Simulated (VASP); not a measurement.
# BaSr (P-6m2) in VASP: further runs

BaSr is run at these levels: r2SCAN, HSE06; tasks: single point.

Program: VASP 6.6.1. These are calculated values, not measurements. Logs are shortened: lines on timing, memory, paths and dates and some standing lists are left out, and cuts for length are marked.

**1. The cell of the first run**

The structure is hexagonal, space group P-6m2 (No. 187). Conventional cell: a = 3.972 Å, b = 3.972 Å, c = 5.293 Å, α = 90.00°, β = 90.00°, γ = 120.00°. Within 4.6 Å of Ba (site symmetry -6m2) lie 6 Sr at 3.50 Å and 6 Ba at 3.97 Å. Within 4.6 Å of Sr (site symmetry -6m2) lie 6 Ba at 3.50 Å and 6 Sr at 3.97 Å.

**2. Single point, r2SCAN**

File POSCAR:

```
BaSr
1.0
    3.9717884300      0.0000000000      0.0000000000
   -1.9858942100      3.4396696800      0.0000000000
    0.0000000000      0.0000000000      5.2931708800
Ba Sr
1 1
Direct
    0.6666666700      0.3333333300      0.5000000000
    0.0000000000      0.0000000000      0.0000000000
```

File INCAR.step1:

```
SYSTEM = BaSr
PREC = Accurate
ENCUT = 520
ISMEAR = 0
SIGMA = 0.05
LREAL = .FALSE.
LASPH = .TRUE.
NELM = 100
NBANDS = 17
GGA = PE
ALGO = Normal
EDIFF = 1E-4
LWAVE = .TRUE.
LCHARG = .FALSE.
```

File INCAR.step2:

```
SYSTEM = BaSr
PREC = Accurate
ENCUT = 520
EDIFF = 1E-7
ISMEAR = 0
SIGMA = 0.05
LREAL = .FALSE.
LASPH = .TRUE.
NELM = 100
ALGO = Normal
ISIF = 2
LWAVE = .FALSE.
LCHARG = .FALSE.
METAGGA = R2SCAN
LMIXTAU = .TRUE.
NBANDS = 17
ISTART = 1
```

File KPOINTS:

```
regular mesh
0
G
  7 7 4
  0 0 0
```

Potentials or basis: VASP PAW PBE potentials, release 64 (Ba_sv, Sr_sv).

Launch:

```console
> cat potpaw_PBE.64/Ba_sv/POTCAR potpaw_PBE.64/Sr_sv/POTCAR > POTCAR
> cp INCAR.step1 INCAR
> mpirun -np 1 vasp_std > vasp.out
> cp INCAR.step2 INCAR
> mpirun -np 1 vasp_std > vasp.out
```

OUTCAR:

```text
SYSTEM = BaSr
   PREC = Accurate
   ENCUT = 520
   EDIFF = 1E-7
   ISMEAR = 0
   LREAL = .FALSE.
   LASPH = .TRUE.
   NELM = 100
   ISIF = 2
   METAGGA = R2SCAN
   ISTART = 1

 ion  position               nearest neighbor table
   1  0.667  0.333  0.500-   2 3.50   2 3.50   2 3.50   2 3.50   2 3.50   2 3.50
   2  0.000  0.000  0.000-   1 3.50   1 3.50   1 3.50   1 3.50   1 3.50   1 3.50

  LATTYP: Found a hexagonal cell.
 ALAT       =     3.9717884300
 C/A-ratio  =     1.3326920538

  Lattice vectors:

 A1 = (   3.9717884300,   0.0000000000,   0.0000000000)
 A2 = (  -1.9858942100,   3.4396696800,   0.0000000000)
 A3 = (   0.0000000000,   0.0000000000,   5.2931708800)

Analysis of symmetry for initial positions (statically):
=====================================================================
 Subroutine PRICEL returns:
 Original cell was already a primitive cell.

 Routine SETGRP: Setting up the symmetry group for a
 hexagonal supercell.

 Subroutine GETGRP returns: Found 12 space group operations
 (whereof 12 operations were pure point group operations)
 out of a pool of 24 trial point group operations.

The static configuration has the point symmetry D_3h.

Analysis of symmetry for dynamics (positions and initial velocities):
=====================================================================
 Subroutine PRICEL returns:
 Original cell was already a primitive cell.

 Routine SETGRP: Setting up the symmetry group for a
 hexagonal supercell.

 Subroutine GETGRP returns: Found 12 space group operations
 (whereof 12 operations were pure point group operations)
 out of a pool of 24 trial point group operations.

The dynamic configuration has the point symmetry D_3h.

 Subroutine INISYM returns: Found 12 space group operations
 (whereof 12 operations are pure point group operations),
 and found     1 'primitive' translations

----------------------------------------------------------------------------------------

                                     Primitive cell

  volume of cell :      72.3134

  direct lattice vectors                    reciprocal lattice vectors
     3.971788430  0.000000000  0.000000000     0.251775747  0.145362795  0.000000000
    -1.985894210  3.439669680  0.000000000     0.000000000  0.290725591  0.000000000
     0.000000000  0.000000000  5.293170880     0.000000000  0.000000000  0.188922675

  length of vectors
     3.971788430  3.971788429  5.293170880     0.290725591  0.290725591  0.188922675

  position of ions in fractional coordinates (direct lattice)
     0.666666670  0.333333330  0.500000000
     0.000000000  0.000000000  0.000000000

  ion indices of the primitive-cell ions
   primitive index   ion index
                 1           1
                 2           2

----------------------------------------------------------------------------------------

 KPOINTS: regular mesh

Automatic generation of k-mesh.
 Grid dimensions read from file:
 generate k-points for:    7    7    4

 Generating k-lattice:

  Cartesian coordinates                     Fractional coordinates (reciprocal lattice)
     0.035967964  0.020766114  0.000000000     0.142857143  0.000000000  0.000000000
     0.000000000  0.041532227  0.000000000     0.000000000  0.142857143  0.000000000
     0.000000000  0.000000000  0.047230669     0.000000000  0.000000000  0.250000000

  Length of vectors
     0.041532227  0.041532227  0.047230669

  Shift w.r.t. Gamma in fractional coordinates (k-lattice)
     0.000000000  0.000000000  0.000000000

 Subroutine IBZKPT returns following result:
 ===========================================

 Found     24 irreducible k-points:

 Following reciprocal coordinates:
            Coordinates               Weight
  0.000000  0.000000  0.000000      1.000000
  0.142857  0.000000  0.000000      6.000000
  0.285714  0.000000  0.000000      6.000000
  0.428571  0.000000  0.000000      6.000000
  0.142857  0.142857  0.000000      6.000000
  0.285714  0.142857  0.000000     12.000000
[... 16 lines left out ...]
  0.428571  0.142857  0.500000      6.000000
  0.285714  0.285714  0.500000      6.000000
   k-points           NKPTS =     24   k-points in BZ     NKDIM =     24   number of bands    NBANDS=     17
   number of dos      NEDOS =    301   number of ions     NIONS =      2
   total plane-waves  NPLWV =  36000
   dimension x,y,z NGX =    30 NGY =   30 NGZ =   40
   dimension x,y,z NGXF=    60 NGYF=   60 NGZF=   80
   ions per type =               1   1
   NGX,Y,Z   is equivalent  to a cutoff of  12.56, 12.56, 12.56 a.u.
   NGXF,Y,Z  is equivalent  to a cutoff of  25.11, 25.11, 25.13 a.u.
 SYSTEM =  BaSr
   PREC   = accura    normal or accurate (medium, high low for compatibility)
   ISTART =      1    job   : 0-new  1-cont  2-samecut
   ICHARG =      0    charge: 1-file 2-atom 10-const
   ISPIN  =      1    spin polarized calculation?
   LNONCOLLINEAR =      F non collinear calculations
   LSORBIT =      F    spin-orbit coupling
   LASPH  =      T    aspherical Exc in radial PAW
   ENCUT  =  520.0 eV  38.22 Ry    6.18 a.u.   7.38  7.38  9.84*2*pi/ulx,y,z
   NELM   =    100;   NELMIN=  2; NELMDL=  0     # of ELM steps
   EDIFF  = 0.1E-06   stopping-criterion for ELM
   LREAL  =      F    real-space projection
   EDIFFG = 0.1E-05   stopping-criterion for IOM
   NSW    =      0    number of steps for IOM
   IBRION =     -1    ionic relax: 0-MD 1-quasi-New 2-CG
   NFREE  =      0    steps in history (QN), initial steepest desc. (CG)
   ISIF   =      2    stress and relaxation
   ISYM   =      2    0-nonsym 1-usesym 2-fastsym
   POTIM  = 0.5000    time-step for ionic-motion
   TEBEG  =    0.0;   TEEND  =   0.0 temperature during run
   PSTRESS=    0.0 pullay stress
   NELECT =      20.0000    total number of electrons
   NUPDOWN=      -1.0000    fix difference up-down
   EMIN   =  10.00;   EMAX   =-10.00  energy-range for DOS
   EFERMI =   0.00;   METHOD = LEGACY
   ISMEAR =     0;   SIGMA  =   0.05  broadening in eV -4-tet -1-fermi 0-gaus
   EFERMI_NEDOS =   21; number of points for ismear=-14 and -15
   IALGO  =     38    algorithm
   IMIX   =      4    mixing-type and parameters
     AMIX     =   0.40;   BMIX     =  1.00
     AMIX_MAG =   1.60;   BMIX_MAG =  1.00
  volume/ion in A,a.u.               =      36.16       244.00
  Fermi-wavevector in a.u.,A,eV,Ry     =   1.066625  2.015630 15.479208  1.137690
  Thomas-Fermi vector in A             =   2.202216
   LORBIT       =      0    0 simple, 1 ext, 2 COOP (PROOUT), +10 PAW based schemes
   METAGGA = R2SCAN    functional components
   LHFCALC =     F    Hartree Fock is set to
   AEXX    =    0.0000 exact exchange contribution
   IVDW    =     0    specifies the selected vdW correction
   LEPSILON=     F    determine dielectric tensor
   LRPA    =     F    only Hartree local field effects (RPA)
 non-spin polarized calculation
 Gauss-broadening in eV      SIGMA  =   0.05
  energy-cutoff  :      520.00
  volume of cell :       72.31
 maximum number of plane-waves:      1969
 NGX is ok and might be reduce to    30
   NGX = 15   NGY = 15   NGZ = 19

 number of electron      19.9999998 magnetization

 Free energy of the ion-electron system (eV)
  ---------------------------------------------------
  ext. energy  EPLUGINS =         0.00000000
  ---------------------------------------------------
  free energy    TOTEN  =       -40.22843461 eV

  energy without entropy =      -40.22511666  energy(sigma->0) =      -40.22677564

 E-fermi :   3.7080     XC(G=0):  -9.6386

 val. band max:        3.6173826833   @ k =   0.2857   0.2857   0.0000
 cond. band min:       3.7317010828   @ k =   0.2857   0.2857   0.2500
 fundamental gap:      0.1143183995
 Fermi energy:         3.7080149165

 k-point     1 :       0.0000    0.0000    0.0000
  band No.  band energies     occupation
      1     -33.6638      2.00000
      2     -25.5356      2.00000
      3     -15.3994      2.00000
      4     -14.9201      2.00000
      5     -14.9201      2.00000
      6     -10.4878      2.00000
[... 9 lines left out ...]
     16       7.2236      0.00000
     17       7.7640      0.00000

 k-point     2 :       0.1429    0.0000    0.0000
  band No.  band energies     occupation
      1     -33.6580      2.00000
      2     -25.5126      2.00000
      3     -15.3750      2.00000
      4     -14.9870      2.00000
      5     -14.9372      2.00000
      6     -10.4936      2.00000
[... 9 lines left out ...]
     16       7.3666      0.00000
     17       7.6173      0.00000

 k-point     3 :       0.2857    0.0000    0.0000
  band No.  band energies     occupation
      1     -33.6450      2.00000
      2     -25.4602      2.00000
      3     -15.3192      2.00000
      4     -15.1340      2.00000
      5     -14.9753      2.00000
      6     -10.5641      2.00000
[... 9 lines left out ...]
     16       7.5594      0.00000
     17       8.7267      0.00000

 k-point     4 :       0.4286    0.0000    0.0000
  band No.  band energies     occupation
      1     -33.6346      2.00000
      2     -25.4173      2.00000
      3     -15.2737      2.00000
      4     -15.2488      2.00000
      5     -15.0056      2.00000
      6     -10.9128      2.00000
[... 9 lines left out ...]
     16       9.2895      0.00000
     17      10.2296      0.00000
[... 343 lines left out ...]
      1     -33.6362      2.00000
      2     -25.4263      2.00000
      3     -15.3084      2.00000
      4     -15.2409      2.00000
      5     -15.0226      2.00000
      6     -10.6637      2.00000
[... 9 lines left out ...]
     16       7.3005      0.00000
     17      10.0237      0.00000

 k-point    23 :       0.4286    0.1429    0.5000
  band No.  band energies     occupation
      1     -33.6311      2.00000
      2     -25.4021      2.00000
      3     -15.3153      2.00000
      4     -15.2956      2.00000
      5     -15.0475      2.00000
      6     -10.7960      2.00000
[... 9 lines left out ...]
     16       7.7757      0.00000
     17       9.7016      0.00000

 k-point    24 :       0.2857    0.2857    0.5000
  band No.  band energies     occupation
      1     -33.6299      2.00000
      2     -25.3962      2.00000
      3     -15.3150      2.00000
      4     -15.2447      2.00000
      5     -15.1214      2.00000
      6     -10.6865      2.00000
[... 9 lines left out ...]
     16       7.6162      0.00000
     17       9.2044      0.00000

------------------------ aborting loop because EDIFF is reached ----------------------------------------

  FORCE on cell =-STRESS in cart. coord.  units (eV):
  Direction    XX          YY          ZZ          XY          YZ          ZX
  --------------------------------------------------------------------------------------
  -------------------------------------------------------------------------------------
  Total        3.6173319      3.6173319      4.8808385      0.0000000     -0.0000000      0.0000000
  in kB       80.1456923     80.1456923    108.1399736      0.0000001     -0.0000000      0.0000000
  external PRESSURE =      89.4771194 kB  Pullay stress =       0.0000000 kB

 VOLUME and BASIS-vectors are now :
 -----------------------------------------------------------------------------
  energy-cutoff  :      520.00
  volume of cell :       72.31
      direct lattice vectors                 reciprocal lattice vectors
     3.971788430  0.000000000  0.000000000     0.251775747  0.145362795  0.000000000
    -1.985894210  3.439669680  0.000000000     0.000000000  0.290725591  0.000000000
     0.000000000  0.000000000  5.293170880     0.000000000  0.000000000  0.188922675

 POSITION                                       TOTAL-FORCE (eV/Angst)
 -----------------------------------------------------------------------------------
      1.98589      1.14656      2.64659        -0.000000      0.000000      0.000000
      0.00000      0.00000      0.00000         0.000000      0.000000      0.000000
 -----------------------------------------------------------------------------------
    total drift:                               -0.000011      0.000006      0.000000

  FREE ENERGIE OF THE ION-ELECTRON SYSTEM (eV)
  ---------------------------------------------------
  free  energy   TOTEN  =       -40.2284346138 eV

  energy  without entropy=      -40.2251166628  energy(sigma->0) =      -40.22677564
```

Run time: 87 s. Hardware: 1 thread of Intel Xeon Platinum 8488C (Sapphire Rapids), shared host; peak memory 0.2 GiB.

Results:

* Free energy: -40.2284 eV
* Pressure: 8.9 GPa
* Band gap on the k mesh: zero (band 10 reaches 4.24 eV, above the bottom of band 11 at 3.45 eV)

Stress tensor (GPa, compression positive):
```
 8.01  0.00  0.00
 0.00  8.01  0.00
 0.00  0.00 10.81
```

Caveat: the PAW data sets were made with another functional, which shifts forces and pressure a little; spin-orbit coupling is left out, which moves the levels of the heavy elements.

**3. Single point, HSE06**

POSCAR is that of step 2.

File INCAR.step1:

```
SYSTEM = BaSr
PREC = Accurate ; ENCUT = 520
EDIFF = 1E-5 ; ISMEAR = -1
SIGMA = 0.1 ; LREAL = .False.
LASPH = .True. ; NELM = 60
ALGO = Normal ; ISIF = 2
LWAVE = .True. ; LCHARG = .False.
GGA = PE ; NBANDS = 17
```

File INCAR.step2:

```
SYSTEM = BaSr
PREC = Accurate ; ENCUT = 520
EDIFF = 1E-6 ; ISMEAR = -1
SIGMA = 0.1 ; LREAL = .False.
LASPH = .True. ; NELM = 60
ALGO = Normal ; ISIF = 2
LWAVE = .False. ; LCHARG = .False.
GGA = PE ; LHFCALC = .True.
HFSCREEN = 0.2079 ; PRECFOCK = Normal
ISTART = 1 ; NBANDS = 17
```

File KPOINTS:

```
Automatic mesh
0
Gamma
  4 4 3
  0 0 0
```

Potentials or basis: VASP PAW PBE potentials, release 64 (Ba_sv, Sr_sv).

Launch:

```console
> cat potpaw_PBE.64/Ba_sv/POTCAR potpaw_PBE.64/Sr_sv/POTCAR > POTCAR
> cp INCAR.step1 INCAR
> mpirun -np 1 vasp_std > vasp.out
> cp INCAR.step2 INCAR
> mpirun -np 1 vasp_std > vasp.out
```

Wall time 6.1 min (1 thread of Intel Xeon Platinum 8488C (Sapphire Rapids), shared host); peak memory 0.29 GiB.

The run converged. Its results:

```
Free energy            : -1.8819 eV
Pressure               : 10.1 GPa
Band gap on the k mesh : zero (band 10 reaches 3.77 eV, above the bottom of band 11 at 3.55 eV)
```

Stress tensor (GPa, compression positive):
```
 8.12  0.00  0.00
 0.00  8.12  0.00
 0.00  0.00 14.15
```

Levels at points of the mesh, in eV from the Fermi level:
```
           k point  band 7  band 8  band 9  band 10  band 11  band 12  band 13  band 14
(0.00, 0.00, 0.00)  -14.36  -14.36   -3.99    -1.68     2.24     2.24     3.32     3.32
(0.50, 0.00, 0.00)  -14.99  -14.60   -1.39    -0.80    -0.09     0.93     1.77     4.10
```

Caveat: the k points lie up to 0.46 Å⁻¹ apart; the PAW data sets were made with another functional, which shifts forces and pressure a little; spin-orbit coupling is left out, which moves the levels of the heavy elements.

**4. Single point, HSE06**

POSCAR is that of step 3.

File INCAR.step1:

```
PREC = Accurate
ENCUT = 520
EDIFF = 1E-5
ISMEAR = -1
SIGMA = 0.1
LREAL = F
LASPH = T
NELM = 100
ALGO = Normal
ISIF = 2
LWAVE = T
LCHARG = F
GGA = PE
NBANDS = 17
```

File INCAR.step2:

```
PREC = Accurate
ENCUT = 520
EDIFF = 1E-6
ISMEAR = -1
SIGMA = 0.1
LREAL = F
LASPH = T
NELM = 100
ALGO = Normal
ISIF = 2
LWAVE = F
LCHARG = F
GGA = PE
LHFCALC = T
HFSCREEN = 0.2079
PRECFOCK = Normal
ISTART = 1
NBANDS = 17
```

File KPOINTS:

```
Automatic mesh
0
Gamma
  4 4 3
```

Launch:

```console
> cat potpaw_PBE.64/Ba_sv/POTCAR potpaw_PBE.64/Sr_sv/POTCAR > POTCAR
> cp INCAR.step1 INCAR
> mpirun -np 1 vasp_std > vasp.out
> cp INCAR.step2 INCAR
> mpirun -np 1 vasp_std > vasp.out
```

Run time: 5.9 min. Hardware: 1 thread of Intel Xeon Platinum 8488C (Sapphire Rapids), shared host; peak memory 0.3 GiB.

Results (log left out):

```
Free energy            : -1.8819 eV
Pressure               : 10.1 GPa
Band gap on the k mesh : zero (band 10 reaches 3.77 eV, above the bottom of band 11 at 3.55 eV)
```

Stress tensor (GPa, compression positive):
```
 8.12  0.00  0.00
 0.00  8.12  0.00
 0.00  0.00 14.15
```

Levels at points of the mesh, in eV from the Fermi level:
```tsv
k point	band 6	band 7	band 8	band 9	band 10	band 11	band 12	band 13	band 14	band 15
(0.00, 0.00, 0.00)	-14.95	-14.36	-14.36	-3.99	-1.68	2.24	2.24	3.32	3.32	3.78
(0.50, 0.00, 0.00)	-15.54	-14.99	-14.60	-1.39	-0.80	-0.09	0.93	1.77	4.10	4.30
```

Caveat: the k points lie up to 0.46 Å⁻¹ apart; the PAW data sets were made with another functional, which shifts forces and pressure a little; spin-orbit coupling is left out, which moves the levels of the heavy elements.
